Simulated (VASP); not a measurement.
# ThB2Os2 (P1) in VASP: single point with PBEsol

Aim: the single point of ThB2Os2 with PBEsol.

Everything below comes from runs of VASP 6.6.1. Logs are shortened: lines on timing, memory, paths and dates and some standing lists are left out, and cuts for length are marked.

## Step 1: The cell of the first run

The typed cell holds 10 atoms: a = 6.749 Å, b = 5.998 Å, c = 5.581 Å, α = 71.20°, β = 57.27°, γ = 51.52°.

## Step 2: Single point, PBEsol

INCAR

```
ALGO = Normal
EDIFF = 1E-6
ENCUT = 520
GGA = PS
GGA_COMPAT = F
ISIF = 2
ISMEAR = 0
LASPH = T
LCHARG = F
LMAXMIX = 6
LREAL = F
LWAVE = F
NBANDS = 45
NELM = 200
PREC = Accurate
SIGMA = 0.05
```

KPOINTS

```
k-points
0
Gamma
  3 3 3
```

POSCAR

```
ThB2Os2
1.0
    0.0000000000      4.5128376873      5.0188125603
    3.2842241845      0.0000000000      5.0188125603
    3.2842241845      4.5128376873      0.0000000000
B Os Th
4 4 2
Direct
    0.3273299555      0.6814664360      0.3122142072
    0.6889069060      0.3190313143      0.6721969993
    0.5964187695      0.9401128119      0.5324002470
    0.9380390936      0.5422620555      0.9157623457
    0.6492787000      0.6323740660      0.3555249987
    0.3549856783      0.3718780880      0.6371623470
    0.6258055625      0.6053517931      0.8670245516
    0.9026221702      0.9016647784      0.5991615121
   -0.0074465629     -0.0117255020      0.0062240505
    0.2282829512      0.2532851431      0.2806336461
```

Potentials or basis: VASP PAW PBE potentials, release 64 (B, Os, Th).

Run with:

```
cat potpaw_PBE.64/B/POTCAR potpaw_PBE.64/Os/POTCAR potpaw_PBE.64/Th/POTCAR > POTCAR
mpirun -np 1 vasp_std > vasp.out
```

OUTCAR:

```text
EDIFF = 1E-6
   ENCUT = 520
   GGA = PS
   ISIF = 2
   ISMEAR = 0
   LASPH = T
   LREAL = F
   NELM = 200
   PREC = Accurate

 ion  position               nearest neighbor table
   1  0.327  0.681  0.312-   8 2.05   6 2.13   5 2.14   7 2.15   9 2.90
   2  0.689  0.319  0.672-   8 2.01   7 2.03   5 2.11   6 2.18   9 2.88  10 2.89
   3  0.596  0.940  0.532-   6 2.10   5 2.12   8 2.16   7 2.25   9 2.79  10 2.82
   4  0.938  0.542  0.916-   6 2.02   7 2.05   5 2.12   8 2.28  10 2.97
   5  0.649  0.632  0.356-   2 2.11   3 2.12   4 2.12   1 2.14   7 2.73   6 2.79   7 2.88  10 2.90
                            10 3.04   9 3.51   9 3.60
   6  0.355  0.372  0.637-   4 2.02   3 2.10   1 2.13   2 2.18   8 2.77   5 2.79   8 2.87  10 2.95
                            10 3.15   9 3.48   9 3.57
   7  0.626  0.605  0.867-   2 2.03   4 2.05   1 2.15   3 2.25   5 2.73   5 2.88   8 2.88   9 3.04
                             9 3.08  10 3.33
   8  0.903  0.902  0.599-   2 2.01   1 2.05   3 2.16   4 2.28   6 2.77   6 2.87   7 2.88   9 2.91
                             9 2.95  10 3.40  10 3.56
   9  0.993  0.988  0.006-   3 2.79   2 2.88   1 2.90   8 2.91   8 2.95   7 3.04   7 3.08   6 3.48
                             5 3.51   6 3.57   5 3.60  10 3.67  10 3.72  10 3.78
  10  0.228  0.253  0.281-   3 2.82   2 2.89   5 2.90   6 2.95   4 2.97   5 3.04   6 3.15   7 3.33
                             8 3.40   8 3.56   9 3.67   9 3.72   9 3.78

  LATTYP: Found a face centered orthorhombic cell.
 ALAT       =     6.5684483690
 B/A-ratio  =     1.3740955044
 C/A-ratio  =     1.5281577256

  Lattice vectors:

 A1 = (   0.0000000000,   4.5128376873,   5.0188125603)
 A2 = (   3.2842241845,   0.0000000000,   5.0188125603)
 A3 = (   3.2842241845,   4.5128376873,   0.0000000000)

Analysis of symmetry for initial positions (statically):
=====================================================================
 Subroutine PRICEL returns:
 Original cell was already a primitive cell.

 Routine SETGRP: Setting up the symmetry group for a
 face centered orthorhombic supercell.

 Subroutine GETGRP returns: Found  1 space group operations
 (whereof  1 operations were pure point group operations)
 out of a pool of  8 trial point group operations.

The static configuration has the point symmetry C_1 .

Analysis of symmetry for dynamics (positions and initial velocities):
=====================================================================
 Subroutine PRICEL returns:
 Original cell was already a primitive cell.

 Routine SETGRP: Setting up the symmetry group for a
 face centered orthorhombic supercell.

 Subroutine GETGRP returns: Found  1 space group operations
 (whereof  1 operations were pure point group operations)
 out of a pool of  8 trial point group operations.

The dynamic configuration has the point symmetry C_1 .

 Subroutine INISYM returns: Found  1 space group operations
 (whereof  1 operations are pure point group operations),
 and found     1 'primitive' translations

----------------------------------------------------------------------------------------

                                     Primitive cell

  volume of cell :     148.7694

  direct lattice vectors                    reciprocal lattice vectors
     0.000000000  4.512837687  5.018812560    -0.152242957  0.110795033  0.099625159
     3.284224185  0.000000000  5.018812560     0.152242957 -0.110795033  0.099625159
     3.284224185  4.512837687  0.000000000     0.152242957  0.110795033 -0.099625159

  length of vectors
     6.749383935  5.997883628  5.581382668     0.213022603  0.213022603  0.213022603

  position of ions in fractional coordinates (direct lattice)
     0.327329955  0.681466436  0.312214207
     0.688906906  0.319031314  0.672196999
     0.596418769  0.940112812  0.532400247
     0.938039094  0.542262055  0.915762346
     0.649278700  0.632374066  0.355524999
     0.354985678  0.371878088  0.637162347
     0.625805562  0.605351793  0.867024552
     0.902622170  0.901664778  0.599161512
     0.992553437  0.988274498  0.006224051
     0.228282951  0.253285143  0.280633646

  ion indices of the primitive-cell ions
   primitive index   ion index
                 1           1
                 2           2
                 3           3
                 4           4
                 5           5
                 6           6
                 7           7
                 8           8
                 9           9
                10          10

----------------------------------------------------------------------------------------

 KPOINTS: k-points

Automatic generation of k-mesh.
 Grid dimensions read from file:
 generate k-points for:    3    3    3

 Generating k-lattice:

  Cartesian coordinates                     Fractional coordinates (reciprocal lattice)
    -0.050747652  0.036931678  0.033208386     0.333333333 -0.000000000 -0.000000000
     0.050747652 -0.036931678  0.033208386     0.000000000  0.333333333  0.000000000
     0.050747652  0.036931678 -0.033208386     0.000000000  0.000000000  0.333333333

  Length of vectors
     0.071007534  0.071007534  0.071007534

  Shift w.r.t. Gamma in fractional coordinates (k-lattice)
     0.000000000  0.000000000  0.000000000

 Subroutine IBZKPT returns following result:
 ===========================================

 Found     14 irreducible k-points:

 Following reciprocal coordinates:
            Coordinates               Weight
  0.000000  0.000000  0.000000      1.000000
  0.333333 -0.000000  0.000000      2.000000
 -0.333333 -0.333333 -0.333333      2.000000
  0.000000  0.000000  0.333333      2.000000
 -0.000000  0.333333  0.000000      2.000000
  0.333333  0.333333  0.000000      2.000000
 -0.333333  0.333333  0.000000      2.000000
  0.333333  0.333333 -0.333333      2.000000
  0.333333  0.000000  0.333333      2.000000
 -0.333333  0.000000  0.333333      2.000000
  0.333333 -0.333333  0.333333      2.000000
  0.000000  0.333333  0.333333      2.000000
 -0.333333  0.333333  0.333333      2.000000
  0.000000 -0.333333  0.333333      2.000000
   k-points           NKPTS =     14   k-points in BZ     NKDIM =     14   number of bands    NBANDS=     45
   number of dos      NEDOS =    301   number of ions     NIONS =     10
   total plane-waves  NPLWV = 100800
   dimension x,y,z NGX =    50 NGY =   48 NGZ =   42
   dimension x,y,z NGXF=   100 NGYF=   96 NGZF=   84
   ions per type =               4   4   2
   NGX,Y,Z   is equivalent  to a cutoff of  12.32, 13.30, 12.51 a.u.
   NGXF,Y,Z  is equivalent  to a cutoff of  24.63, 26.61, 25.02 a.u.
 SYSTEM =  unknown system
   PREC   = accura    normal or accurate (medium, high low for compatibility)
   ISTART =      0    job   : 0-new  1-cont  2-samecut
   ICHARG =      2    charge: 1-file 2-atom 10-const
   ISPIN  =      1    spin polarized calculation?
   LNONCOLLINEAR =      F non collinear calculations
   LSORBIT =      F    spin-orbit coupling
   LASPH  =      T    aspherical Exc in radial PAW
   ENCUT  =  520.0 eV  38.22 Ry    6.18 a.u.  12.55 11.15 10.38*2*pi/ulx,y,z
   NELM   =    200;   NELMIN=  2; NELMDL= -5     # of ELM steps
   EDIFF  = 0.1E-05   stopping-criterion for ELM
   LREAL  =      F    real-space projection
   EDIFFG = 0.1E-04   stopping-criterion for IOM
   NSW    =      0    number of steps for IOM
   IBRION =     -1    ionic relax: 0-MD 1-quasi-New 2-CG
   NFREE  =      0    steps in history (QN), initial steepest desc. (CG)
   ISIF   =      2    stress and relaxation
   ISYM   =      2    0-nonsym 1-usesym 2-fastsym
   POTIM  = 0.5000    time-step for ionic-motion
   TEBEG  =    0.0;   TEEND  =   0.0 temperature during run
   PSTRESS=    0.0 pullay stress
   NELECT =      68.0000    total number of electrons
   NUPDOWN=      -1.0000    fix difference up-down
   EMIN   =  10.00;   EMAX   =-10.00  energy-range for DOS
   EFERMI =   0.00;   METHOD = LEGACY
   ISMEAR =     0;   SIGMA  =   0.05  broadening in eV -4-tet -1-fermi 0-gaus
   EFERMI_NEDOS =   21; number of points for ismear=-14 and -15
   IALGO  =     38    algorithm
   IMIX   =      4    mixing-type and parameters
     AMIX     =   0.40;   BMIX     =  1.00
     AMIX_MAG =   1.60;   BMIX_MAG =  1.00
  volume/ion in A,a.u.               =      14.88       100.39
  Fermi-wavevector in a.u.,A,eV,Ry     =   1.261072  2.383081 21.637389  1.590303
  Thomas-Fermi vector in A             =   2.394550
   LORBIT       =      0    0 simple, 1 ext, 2 COOP (PROOUT), +10 PAW based schemes
   GGA     = PS    functional components
   LHFCALC =     F    Hartree Fock is set to
   AEXX    =    0.0000 exact exchange contribution
   IVDW    =     0    specifies the selected vdW correction
   LEPSILON=     F    determine dielectric tensor
   LRPA    =     F    only Hartree local field effects (RPA)
 non-spin polarized calculation
 Gauss-broadening in eV      SIGMA  =   0.05
  energy-cutoff  :      520.00
  volume of cell :      148.77
 maximum number of plane-waves:      4027
 NGX is ok and might be reduce to    50
   NGX = 25   NGY = 23   NGZ = 21

 number of electron      68.0000000 magnetization

 Free energy of the ion-electron system (eV)
  ---------------------------------------------------
  ext. energy  EPLUGINS =         0.00000000
  ---------------------------------------------------
  free energy    TOTEN  =       -97.52736514 eV

  energy without entropy =      -97.52238123  energy(sigma->0) =      -97.52487319

 E-fermi :   7.7793     XC(G=0): -12.3253

 val. band max:        7.6862536284   @ k =  -0.3333   0.3333   0.0000
 cond. band min:       7.7805019547   @ k =   0.3333   0.3333   0.0000
 fundamental gap:      0.0942483262
 Fermi energy:         7.7792933169

 k-point     1 :       0.0000    0.0000    0.0000
  band No.  band energies     occupation
      1     -31.5017      2.00000
      2     -31.4115      2.00000
      3      -9.9950      2.00000
      4      -9.8440      2.00000
      5      -9.6515      2.00000
      6      -9.4805      2.00000
[... 37 lines left out ...]
     44      10.5534      0.00000
     45      10.6783      0.00000
[... 583 lines left out ...]
      5      -9.6689      2.00000
      6      -9.5611      2.00000
[... 37 lines left out ...]
     44      10.4035      0.00000
     45      10.5703      0.00000

------------------------ aborting loop because EDIFF is reached ----------------------------------------

  FORCE on cell =-STRESS in cart. coord.  units (eV):
  Direction    XX          YY          ZZ          XY          YZ          ZX
  --------------------------------------------------------------------------------------
  -------------------------------------------------------------------------------------
  Total        3.7268822      2.7012065      2.1850520     -0.5113957      2.0643181     -0.2937339
  in kB       40.1368021     29.0907479     23.5320017     -5.5074960     22.2317535     -3.1633787
  external PRESSURE =      30.9198506 kB  Pullay stress =       0.0000000 kB

 VOLUME and BASIS-vectors are now :
 -----------------------------------------------------------------------------
  energy-cutoff  :      520.00
  volume of cell :      148.77
      direct lattice vectors                 reciprocal lattice vectors
     0.000000000  4.512837687  5.018812560    -0.152242957  0.110795033  0.099625159
     3.284224185  0.000000000  5.018812560     0.152242957 -0.110795033  0.099625159
     3.284224185  4.512837687  0.000000000     0.152242957  0.110795033 -0.099625159

 POSITION                                       TOTAL-FORCE (eV/Angst)
 -----------------------------------------------------------------------------------
      3.26347      2.88616      5.06296        -0.753704     -0.288726      0.525301
      3.25542      6.14244      5.05865         0.635980      0.114238     -0.073941
      4.83606      5.09418      7.71156         0.099367      0.391732     -1.362734
      4.78848      8.36591      7.42935         0.644675      0.602405      0.573952
      3.24448      4.53452      6.43237         0.170683     -1.180142      0.346736
      3.31391      4.47740      3.64799        -1.289405      1.104870      0.722927
      4.83561      6.73690      6.17895         1.966023     -0.136035      0.570268
      4.92905      6.77731      9.05538        -0.601607     -0.404660     -2.331531
      3.26616      4.50732      9.94140         0.047036      0.074968      0.568566
      1.75351      2.29666      2.41690        -0.919047     -0.278650      0.460457
 -----------------------------------------------------------------------------------
    total drift:                               -0.000115      0.000237      0.000199

  FREE ENERGIE OF THE ION-ELECTRON SYSTEM (eV)
  ---------------------------------------------------
  free  energy   TOTEN  =       -97.5273651447 eV

  energy  without entropy=      -97.5223812281  energy(sigma->0) =      -97.52487319
```

Run time: 1.9 min. Hardware: 1 thread of AMD EPYC 9R45 (Zen 5), shared host; peak memory 0.32 GiB.

Results:

| Quantity | Value |
| --- | --- |
| Free energy | -97.5274 eV |
| Pressure | 3.1 GPa |
| Largest force | 2.442 eV/Å |
| Band gap on the k mesh | zero (band 34 reaches 7.79 eV, above the bottom of band 35 at 7.78 eV) |

Forces in eV/Å, atoms in the order of the input:
```
B   -0.754 -0.289  0.525
B    0.636  0.114 -0.074
B    0.099  0.392 -1.363
B    0.645  0.602  0.574
Os   0.171 -1.180  0.347
Os  -1.289  1.105  0.723
Os   1.966 -0.136  0.570
Os  -0.602 -0.405 -2.332
Th   0.047  0.075  0.569
Th  -0.919 -0.279  0.460
```

Caveat: the k points lie up to 0.45 Å⁻¹ apart; the PAW data sets were made with another functional, which shifts forces and pressure a little; spin-orbit coupling is left out, which moves the levels of the heavy elements.
